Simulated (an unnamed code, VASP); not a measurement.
# Cross-check of ZrS2 between VASP and the unnamed code, part 2 of 3

Aim: how closely do two programs agree when they are given the same cell, functional and k mesh? The structure shown comes from an earlier run, which isn't shown and may have moved the atoms alone.

VASP 6.6.1 and the unnamed code.

So far: Set-up; the unnamed code: elastic constants, LDA, pair 1.

## (3) VASP: elastic constants, LDA, pair 1

Level of this step: LDA; plane waves and PAW (Zr_sv, S) (VASP).

The same cell, functional (in two slightly different forms), mesh and smearing now go to VASP, with its own data sets.

Lines of VASP's logs that name or quote its potential files are left out.

INCAR reads:

```
SYSTEM = ZrS2
PREC = Accurate
ENCUT = 500
EDIFF = 1E-08
NELM = 120
ISMEAR = 0
SIGMA = 0.02
LREAL = .FALSE.
ALGO = Normal
GGA = CA
NBANDS = 18
LASPH = .TRUE.
LORBIT = 11
LWAVE = .FALSE.
LCHARG = .FALSE.
ISIF = 3
IBRION = 6
NFREE = 2
POTIM = 0.015
NSW = 1
GGA_COMPAT = .FALSE.
EFERMI = MIDGAP
KPAR = 2
```

POSCAR reads:

```
ZrS2
1.0
    3.6030204904      0.0000000000      0.0000000000
   -1.8015102452      3.1203072750      0.0000000000
    0.0000000000      0.0000000000      5.6633909926
Zr S
1 2
Direct
    0.0000000000      0.0000000000      0.0000000000
    0.6666666667      0.3333333333      0.7446063778
    0.3333333333      0.6666666667      0.2553936222
```

KPOINTS reads:

```
Automatic mesh
0
Gamma
6 6 2
0 0 0
```

The projector-augmented-wave data sets are Zr_sv and S (LDA family, release 64).

Launch:

```sh
mpirun -np 2 vasp_std
```

Numbers of over 12 decimals in the logs are rounded to 6 here.

Log:

```text
[banner, memory and clock lines left out]
running    2 mpi-ranks, on    1 nodes
 distrk:  each k-point on    1 cores,    2 groups
 distr:  one band on    1 cores,    1 groups

 POSCAR found type information on POSCAR ZrS
 POSCAR found :  2 types and       3 ions
 LDA part: xc-table for (Slater(with rela. corr.)+CA(PZ))
 , standard interpolation
 POSCAR, INCAR and KPOINTS ok, starting setup
 FFT: planning ... GRIDC
 FFT: planning ... GRID_SOFT
 FFT: planning ... GRID
 WAVECAR not read
 entering main loop
       N       E                     dE             d eps       ncg     rms          rms(c)
DAV:   1     0.162754094486E+03    0.16275E+03   -0.12183E+04   504   0.122E+03
DAV:   2    -0.156393872168E+02   -0.17839E+03   -0.17470E+03   648   0.293E+02
DAV:   3    -0.250744191149E+02   -0.94350E+01   -0.93929E+01   830   0.604E+01
DAV:   4    -0.253339998442E+02   -0.25958E+00   -0.25926E+00   694   0.840E+00
DAV:   5    -0.253397930752E+02   -0.57932E-02   -0.57919E-02   766   0.116E+00    0.176E+01
DAV:   6    -0.234734953959E+02    0.18663E+01   -0.61280E+00   576   0.141E+01    0.840E+00
DAV:   7    -0.233831629196E+02    0.90332E-01   -0.58472E-01   730   0.425E+00    0.386E+00
DAV:   8    -0.233771317700E+02    0.60311E-02   -0.78645E-02   616   0.165E+00    0.705E-01
DAV:   9    -0.233755378934E+02    0.15939E-02   -0.92771E-03   582   0.654E-01    0.444E-01
DAV:  10    -0.233756096916E+02   -0.71798E-04   -0.20506E-03   660   0.331E-01    0.296E-01
DAV:  11    -0.233755369866E+02    0.72705E-04   -0.19066E-04   640   0.106E-01    0.586E-02
DAV:  12    -0.233755395361E+02   -0.25495E-05   -0.35046E-05   598   0.357E-02    0.297E-02
DAV:  13    -0.233755374296E+02    0.21065E-05   -0.79698E-06   572   0.155E-02    0.763E-03
DAV:  14    -0.233755374227E+02    0.68544E-08   -0.46555E-07   720   0.368E-03    0.238E-03
DAV:  15    -0.233755374151E+02    0.76502E-08   -0.44280E-08   600   0.132E-03
   1 F= -.23375537E+02 E0= -.23375537E+02  d E =-.569485E-68
[... from here on, the cycles between the ionic steps are left out ...]
   2 F= -.23367373E+02 E0= -.23367373E+02  d E =-.129614E-70
   3 F= -.23365982E+02 E0= -.23365982E+02  d E =-.548958E-57
  14 F= -.23375190E+02 E0= -.23375190E+02  d E =-.118002E-68
  15 F= -.23375190E+02 E0= -.23375190E+02  d E =-.117951E-68
  16 F= -.23373912E+02 E0= -.23373912E+02  d E =-.146383E-68
  17 F= -.23373912E+02 E0= -.23373912E+02  d E =-.146390E-68
  18 F= -.23375016E+02 E0= -.23375016E+02  d E =-.815808E-66
  19 F= -.23375016E+02 E0= -.23375016E+02  d E =-.817089E-66
  20 F= -.23374152E+02 E0= -.23374152E+02  d E =-.445341E-76
 Finite differences progress:
  Degree of freedom:  10/ 10
  Displacement:        1/  2
  Total:              19/ 20
 bond charge predicted
       N       E                     dE             d eps       ncg     rms          rms(c)
DAV:   1    -0.233724363705E+02    0.17156E-02   -0.98247E-01   504   0.432E+00    0.579E-01
DAV:   2    -0.233748472281E+02   -0.24109E-02   -0.33288E-02   572   0.102E+00    0.247E-01
DAV:   3    -0.233748062454E+02    0.40983E-04   -0.12490E-03   784   0.178E-01    0.146E-01
DAV:   4    -0.233747474513E+02    0.58794E-04   -0.22351E-04   580   0.784E-02    0.504E-02
DAV:   5    -0.233747482117E+02   -0.76047E-06   -0.30941E-05   594   0.299E-02    0.187E-02
DAV:   6    -0.233747474412E+02    0.77057E-06   -0.13042E-06   692   0.749E-03    0.105E-02
DAV:   7    -0.233747470032E+02    0.43793E-06   -0.23553E-06   562   0.773E-03    0.186E-03
DAV:   8    -0.233747470159E+02   -0.12673E-07   -0.28379E-07   552   0.301E-03    0.136E-03
DAV:   9    -0.233747470162E+02   -0.31241E-09   -0.48414E-09   350   0.495E-04
  21 F= -.23374747E+02 E0= -.23374747E+02  d E =-.111843E-60
 Finite differences progress:
  Degree of freedom:  10/ 10
  Displacement:        2/  2
  Total:              20/ 20
```

Parts of OUTCAR (step 3):

```text
ion  position               nearest neighbor table
   1  0.000  0.000  0.000-   2 2.53   3 2.53   3 2.53   2 2.53   2 2.53   3 2.53
   2  0.667  0.333  0.745-   1 2.53   1 2.53   1 2.53
   3  0.333  0.667  0.255-   1 2.53   1 2.53   1 2.53

  LATTYP: Found a hexagonal cell.
 ALAT       =     3.6030204904
 C/A-ratio  =     1.5718453469

 Subroutine GETGRP returns: Found 12 space group operations
 (whereof 12 operations were pure point group operations)

The static configuration has the point symmetry D_3d.

 Found     14 irreducible k-points:

   k-points           NKPTS =     14   k-points in BZ     NKDIM =     14   number of bands    NBANDS=     18

   dimension x,y,z NGX =    28 NGY =   28 NGZ =   42
   dimension x,y,z NGXF=    56 NGYF=   56 NGZF=   84

   ENCUT  =  500.0 eV  36.75 Ry    6.06 a.u.   6.57  6.57 10.33*2*pi/ulx,y,z

   NELECT =      24.0000    total number of electrons

 k-points in reciprocal lattice and weights: Automatic mesh
   0.00000000  0.00000000  0.00000000       0.014
   0.16666667  0.00000000  0.00000000       0.083
   0.33333333  0.00000000  0.00000000       0.083
   0.50000000  0.00000000  0.00000000       0.042
   0.16666667  0.16666667  0.00000000       0.083
   0.33333333  0.16666667  0.00000000       0.167
   0.33333333  0.33333333  0.00000000       0.028
   0.00000000  0.00000000  0.50000000       0.014
   0.16666667  0.00000000  0.50000000       0.083
[...]
0.33333333  0.16666667  0.50000000       0.167
   0.33333333  0.33333333  0.50000000       0.028

 average (electrostatic) potential at core
       1 -78.1964       2 -85.7193       3 -85.7527

 E-fermi :   5.6907

 k-point     1 :       0.0000    0.0000    0.0000
  band No.  band energies     occupation
    ...
      8       2.3804      2.00000
      9       2.3804      2.00000
     10       5.2224      2.00000
     11       5.2224      2.00000
     12       5.4601      2.00000
     13       6.7403      0.00000
     14       6.7403      0.00000
     15       7.4253      0.00000
     16      10.0892      0.00000
     17      10.0892      0.00000
    ...

 k-point     2 :       0.1667    0.0000    0.0000
  band No.  band energies     occupation
    ...
      8       2.1645      2.00000
      9       2.5497      2.00000
     10       3.6369      2.00000
     11       4.5446      2.00000
     12       5.2288      2.00000
     13       6.7327      0.00000
     14       7.4936      0.00000
     15       7.7781      0.00000
     16       9.8906      0.00000
     17      10.1512      0.00000
    ...

 k-point     3 :       0.3333    0.0000    0.0000
  band No.  band energies     occupation
    ...
      8       1.8055      2.00000
      9       2.4218      2.00000
     10       2.7405      2.00000
     11       3.9982      2.00000
     12       4.0456      2.00000
     13       6.3334      0.00000
     14       8.2388      0.00000
     15       8.5803      0.00000
     16      10.7804      0.00000
     17      10.8693      0.00000
    ...

  Total       -0.1236276     -0.1236276     -0.2039417      0.0000000      0.0000000     -0.0000000
  in kB       -3.1108955     -3.1108955     -5.1318740      0.0000000      0.0000000     -0.0000000
  external PRESSURE =      -3.7845550 kB  Pullay stress =       0.0000000 kB

  energy-cutoff  :      500.00
  volume of cell :       63.67
      direct lattice vectors                 reciprocal lattice vectors
     3.603020490  0.000000000  0.000000000     0.277544911  0.160240629  0.000000000
    -1.801510245  3.120307275  0.000000000     0.000000000  0.320481258  0.000000000
     0.000000000  0.000000000  5.663390993     0.000000000  0.000000000  0.176572658

 POSITION                                       TOTAL-FORCE (eV/Angst)
 -----------------------------------------------------------------------------------
      0.00000      0.00000      0.00000         0.000000     -0.000000     -0.107795
      1.80151      1.04010      4.20200        -0.000000     -0.000000      0.124659
     -0.00000      2.08020      1.44639         0.000000      0.000000     -0.016864
 -----------------------------------------------------------------------------------
    total drift:                                0.000000     -0.000000      0.000111

  FREE ENERGIE OF THE ION-ELECTRON SYSTEM (eV)
  ---------------------------------------------------
  free  energy   TOTEN  =       -23.3747470162 eV

  energy  without entropy=      -23.3747470162  energy(sigma->0) =      -23.37474702

  SYMMETRIZED ELASTIC MODULI (kBar)
 Direction    XX          YY          ZZ          XY          YZ          ZX
 --------------------------------------------------------------------------------
 XX        1981.9827    619.9633    741.6874      0.0000   -305.6689      0.0000
 YY         619.9633   1981.9827    741.6874      0.0000    305.6689     -0.0000
 ZZ         741.6874    741.6874   1455.4829      0.0000      0.0000      0.0000
 XY           0.0000      0.0000      0.0000    681.0097      0.0000   -305.6689
 YZ        -305.6689    305.6689      0.0000      0.0000    868.9937      0.0000
 ZX           0.0000     -0.0000      0.0000   -305.6689      0.0000    868.9937
 --------------------------------------------------------------------------------

 Eigenvectors and eigenvalues of the dynamical matrix
 ----------------------------------------------------

   1 f  =    9.684746 THz    60.851052 2PiTHz  323.048343 cm-1    40.052872 meV
             X         Y         Z           dx          dy          dz
      0.000000  0.000000  0.000000     0.000000    0.000000   -0.642460
      1.801510  1.040102  4.216997     0.000000    0.000000    0.541869
     -0.000000  2.080205  1.446394    -0.000000   -0.000000    0.541869

   2 f  =    9.605123 THz    60.350768 2PiTHz  320.392418 cm-1    39.723579 meV
             X         Y         Z           dx          dy          dz
      0.000000  0.000000  0.000000     0.000000   -0.000000    0.000000
      1.801510  1.040102  4.216997     0.000000    0.000000    0.707107
     -0.000000  2.080205  1.446394    -0.000000   -0.000000   -0.707107

   3 f  =    7.674850 THz    48.222507 2PiTHz  256.005450 cm-1    31.740616 meV
             X         Y         Z           dx          dy          dz
      0.000000  0.000000  0.000000    -0.000000   -0.000000    0.000000
      1.801510  1.040102  4.216997     0.707107    0.000000   -0.000000
     -0.000000  2.080205  1.446394    -0.707107   -0.000000    0.000000

   4 f  =    7.674850 THz    48.222507 2PiTHz  256.005450 cm-1    31.740616 meV
             X         Y         Z           dx          dy          dz
      0.000000  0.000000  0.000000    -0.000000   -0.000000   -0.000000
      1.801510  1.040102  4.216997    -0.000000    0.707107   -0.000000
     -0.000000  2.080205  1.446394     0.000000   -0.707107   -0.000000

   5 f  =    4.478810 THz    28.141195 2PiTHz  149.397032 cm-1    18.522863 meV
             X         Y         Z           dx          dy          dz
      0.000000  0.000000  0.000000    -0.643186   -0.000005   -0.000000
      1.801510  1.040102  4.216997     0.541439    0.000005    0.000000
     -0.000000  2.080205  1.446394     0.541439    0.000005   -0.000000

   6 f  =    4.478810 THz    28.141195 2PiTHz  149.397032 cm-1    18.522863 meV
             X         Y         Z           dx          dy          dz
      0.000000  0.000000  0.000000     0.000005   -0.643186    0.000000
      1.801510  1.040102  4.216997    -0.000005    0.541439    0.000000
     -0.000000  2.080205  1.446394    -0.000005    0.541439    0.000000

   7 f/i=    0.000505 THz     0.003171 2PiTHz    0.016833 cm-1     0.002087 meV
             X         Y         Z           dx          dy          dz
      0.000000  0.000000  0.000000     0.000000   -0.000000   -0.766319
      1.801510  1.040102  4.216997     0.000000   -0.000000   -0.454288
     -0.000000  2.080205  1.446394     0.000000   -0.000000   -0.454288

   8 f/i=    0.004007 THz     0.025178 2PiTHz    0.133668 cm-1     0.016573 meV
             X         Y         Z           dx          dy          dz
      0.000000  0.000000  0.000000    -0.751018   -0.149277   -0.000000
      1.801510  1.040102  4.216997    -0.446075   -0.088664   -0.000000
     -0.000000  2.080205  1.446394    -0.446075   -0.088664   -0.000000

   9 f/i=    0.004007 THz     0.025178 2PiTHz    0.133668 cm-1     0.016573 meV
             X         Y         Z           dx          dy          dz
      0.000000  0.000000  0.000000     0.149277   -0.751018    0.000000
      1.801510  1.040102  4.216997     0.088664   -0.446075    0.000000
     -0.000000  2.080205  1.446394     0.088664   -0.446075    0.000000

 ELASTIC MODULI CONTR FROM IONIC RELAXATION (kBar)
 Direction    XX          YY          ZZ          XY          YZ          ZX
 --------------------------------------------------------------------------------
 XX        -538.0757   -327.2957   -659.4439     -0.0000    281.3039      0.0000
 YY        -327.2957   -538.0757   -659.4439     -0.0000   -281.3039      0.0000
 ZZ        -659.4439   -659.4439  -1005.0396     -0.0000     -0.0000      0.0000
 XY          -0.0000     -0.0000     -0.0000   -105.3900      0.0000    281.3039
 YZ         281.3039   -281.3039     -0.0000      0.0000   -750.8480     -0.0000
 ZX           0.0000      0.0000      0.0000    281.3039     -0.0000   -750.8482
 --------------------------------------------------------------------------------

 TOTAL ELASTIC MODULI (kBar)
 Direction    XX          YY          ZZ          XY          YZ          ZX
 --------------------------------------------------------------------------------
 XX        1443.9070    292.6676     82.2435     -0.0000    -24.3650      0.0000
 YY         292.6676   1443.9070     82.2435     -0.0000     24.3650      0.0000
 ZZ          82.2435     82.2435    450.4433     -0.0000     -0.0000      0.0000
 XY          -0.0000     -0.0000     -0.0000    575.6197      0.0000    -24.3649
 YZ         -24.3650     24.3650     -0.0000      0.0000    118.1456     -0.0000
 ZX           0.0000      0.0000      0.0000    -24.3649     -0.0000    118.1455
 --------------------------------------------------------------------------------

 total charge
# of ion       s       p       d       tot
------------------------------------------
    1        2.180   6.030   1.515   9.724
    2        1.345   2.405   0.000   3.750
    3        1.345   2.405   0.000   3.750
--------------------------------------------------
tot          4.870  10.840   1.515  17.225

[... 3 further parts left out ...]
```

The last energy, forces, stress and levels in OUTCAR belong to the last displaced cell, not to the cell of POSCAR.

Levels, forces or a CONTCAR printed for this step are those of its last displaced cell, not of the structure at rest.

## (4) Comparison

Known differences besides the potentials themselves: the two LDA forms differ slightly; the cutoff is 420 eV in the unnamed code and 500 eV in VASP; VASP's log shows a relativistic correction to its local exchange, the unnamed code's none; VASP takes each elastic constant from one size of strain, the unnamed code from those that its log lists. Total energies have different zeros and are not compared.

The two programs side by side:

```
 quantity  unnamed  VASP  difference
C11 (GPa)   144.2  144.4     -0.13 %
C22 (GPa)   144.2  144.4     -0.13 %
C33 (GPa)    44.6   45.0     -0.96 %
C12 (GPa)    29.1   29.3     -0.52 %
C13 (GPa)     7.9    8.2     -3.30 %
C23 (GPa)     7.9    8.2     -3.30 %
C44 (GPa)    11.5   11.8     -2.31 %
C55 (GPa)    11.5   11.8     -2.31 %
C66 (GPa)    57.5   57.6     -0.03 %
```

## (5) the unnamed code: elastic constants, LDA, pair 2

Elastic constants are differences of stresses under small strains, so they test the stress and the mesh. The cell compared in this pair holds 63.32 Å³, against 63.67 Å³ for the pair before.

The structure shown comes from an earlier run, which isn't shown and may have moved the atoms alone.

input.yaml reads:

```yaml
crystal:
  lattice:
    - [3.5958646253, 0.0, 0.0]
    - [-1.7979323126, 3.1141101141, 0.0]
    - [0.0, 0.0, 5.6547130078]
  atoms:
    - { symbol: Zr, position: [0.0, 0.0, 0.0] }
    - { symbol: S, position: [0.6666666667, 0.3333333333, 0.7433513574] }
    - { symbol: S, position: [0.3333333333, 0.6666666667, 0.2566486426] }
kpoints:
  mp_grid: { grid: [9, 9, 4] }
hamiltonian:
  xc: lda
scf:
  occupations: { method: gaussian, width: 0.02 }
output:
  forces: true
  stress: true
  eigenvalues: true
elastic:
  mode: relaxed_ion
  stencil: two_point
```

Launch:

```sh
dft run input.yaml --threads 4 --pin off --max-ram 8192MiB --backend cpu --events-out ev --progress --plain --runs-dir out
```

Log:

```text
[...]
Crystal: 3 atoms, lattice volume = 63.321 Å³
Basis set: ecut = 420 eV, 1231 PW (Γ)
Bands: 16, of which v1, the nominal top of the filled ones, is band 12 counted from 1 (11 counted from 0)
Symmetry: 12 space group operations
[...]
k-points: 43 of 324
[...]
2.000e-3       0.1105       -5821.2749858       2    7036   1252   relax 3 steps, max|allowed force component| 1.68e-7 eV/Å
[...]
δ    σ_23 (GPa)             F (eV)   n_scf  n_hpsi   n_pw
    -2.000e-3      -0.0244       -5821.2750278       2   15584   1251   relax 3 steps, max|allowed force component| 3.39e-5 eV/Å
     2.000e-3       0.0242       -5821.2750275       2   15614   1251   relax 3 steps, max|allowed force component| 7.59e-7 eV/Å
[key lines of the parts left out:]
SCF converged after 8 iterations
Free energy (F): -5821.275036 eV
Fermi energy:    8.309701 eV
P = ⅓ Tr σ = -0.0110 GPa (-0.110 kbar)
```

It took 29 s on 4 threads of Arm Neoverse V2, shared host.

## (6) VASP: elastic constants, LDA, pair 2

The same cell, functional (in two slightly different forms), mesh and smearing now go to VASP, with its own data sets.

Changes to INCAR since step 3:

```diff
@@ -23 +23,2 @@
 KPAR = 2
+KBLOWUP = .FALSE.
```

POSCAR reads:

```
ZrS2
1.0
    3.5958646253      0.0000000000      0.0000000000
   -1.7979323126      3.1141101141      0.0000000000
    0.0000000000      0.0000000000      5.6547130078
Zr S
1 2
Direct
    0.0000000000      0.0000000000      0.0000000000
    0.6666666667      0.3333333333      0.7433415753
    0.3333333333      0.6666666667      0.2566584247
```

KPOINTS reads:

```
Automatic mesh
0
Gamma
9 9 4
0 0 0
```

Launch:

```sh
mpirun -np 2 vasp_std
```

Log:

```text
[banner, memory and clock lines left out]
running    2 mpi-ranks, on    1 nodes
[...]
LDA part: xc-table for (Slater(with rela. corr.)+CA(PZ))
 , standard interpolation
 POSCAR, INCAR and KPOINTS ok, starting setup
[...]
WARNING: random wavefunctions but no delay for mixing, default for NELMDL
 entering main loop
       N       E                     dE             d eps       ncg     rms          rms(c)
DAV:   1     0.163504619189E+03    0.16350E+03   -0.11976E+04  1548   0.120E+03
DAV:   2    -0.159232566036E+02   -0.17943E+03   -0.17556E+03  2010   0.287E+02
DAV:   3    -0.251057730854E+02   -0.91825E+01   -0.91383E+01  2526   0.600E+01
DAV:   4    -0.253281142189E+02   -0.22234E+00   -0.22215E+00  2182   0.811E+00
[...]
DAV:  13    -0.233971468929E+02    0.13643E-05   -0.61742E-06  1762   0.141E-02    0.779E-03
DAV:  14    -0.233971468982E+02   -0.52894E-08   -0.28443E-07  2366   0.298E-03    0.227E-03
DAV:  15    -0.233971468927E+02    0.54977E-08   -0.30652E-08  1648   0.106E-03
   1 F= -.23397147E+02 E0= -.23397147E+02  d E =-.897602E-75
[... from here on, the cycles between the ionic steps are left out ...]
   2 F= -.23389033E+02 E0= -.23389033E+02  d E =-.123280E-76
   3 F= -.23387704E+02 E0= -.23387704E+02  d E =-.426625E-64
  14 F= -.23396725E+02 E0= -.23396725E+02  d E =-.189530E-75
  15 F= -.23396725E+02 E0= -.23396725E+02  d E =-.189474E-75
  16 F= -.23395484E+02 E0= -.23395484E+02  d E =-.230760E-75
  17 F= -.23395484E+02 E0= -.23395484E+02  d E =-.230684E-75
  18 F= -.23396608E+02 E0= -.23396608E+02  d E =-.148815E-72
  19 F= -.23396608E+02 E0= -.23396608E+02  d E =-.148459E-72
  20 F= -.23395752E+02 E0= -.23395752E+02  d E =-.647378E-83
  21 F= -.23396339E+02 E0= -.23396339E+02  d E =-.204178E-67
 Finite differences progress:
  Degree of freedom:  10/ 10
  Displacement:        2/  2
  Total:              20/ 20
```

From OUTCAR (step 6):

```text
  Total       -0.1267875     -0.1267875     -0.2092938     -0.0000000      0.0000000     -0.0000000
  in kB       -3.2080346     -3.2080346     -5.2956475     -0.0000000      0.0000000     -0.0000000
  external PRESSURE =      -3.9039056 kB  Pullay stress =       0.0000000 kB

 POSITION                                       TOTAL-FORCE (eV/Angst)
 -----------------------------------------------------------------------------------
      0.00000      0.00000      0.00000        -0.000000      0.000000     -0.110296
      1.79793      1.03804      4.18838        -0.000000      0.000000      0.126680
     -0.00000      2.07607      1.45133         0.000000     -0.000000     -0.016383
 -----------------------------------------------------------------------------------
    total drift:                                0.000000     -0.000000      0.000036

  FREE ENERGIE OF THE ION-ELECTRON SYSTEM (eV)
  ---------------------------------------------------
  free  energy   TOTEN  =       -23.3963392280 eV

  energy  without entropy=      -23.3963392280  energy(sigma->0) =      -23.39633923

[... 3 further parts left out ...]
[key lines of the parts left out:]
E-fermi :   5.7700
```

Levels, forces or a CONTCAR printed for this step are those of its last displaced cell, not of the structure at rest.

(Continued in part 3 of 3.)

[Lines on the potential files, build, host, timing and source positions are cut from VASP's logs without a mark.]

[Logs are printed without paths, hosts, clocks, repeated set-up lines and the standing remarks that a program may print on its own settings, such as how far it seeks lower states.]

[Hosts, paths, dates, database ids (printed as entryN), source tags and the programs' standing remarks are cut or masked in the printed files.]

[VASP runs that did not converge can be left out without a line of their own.]
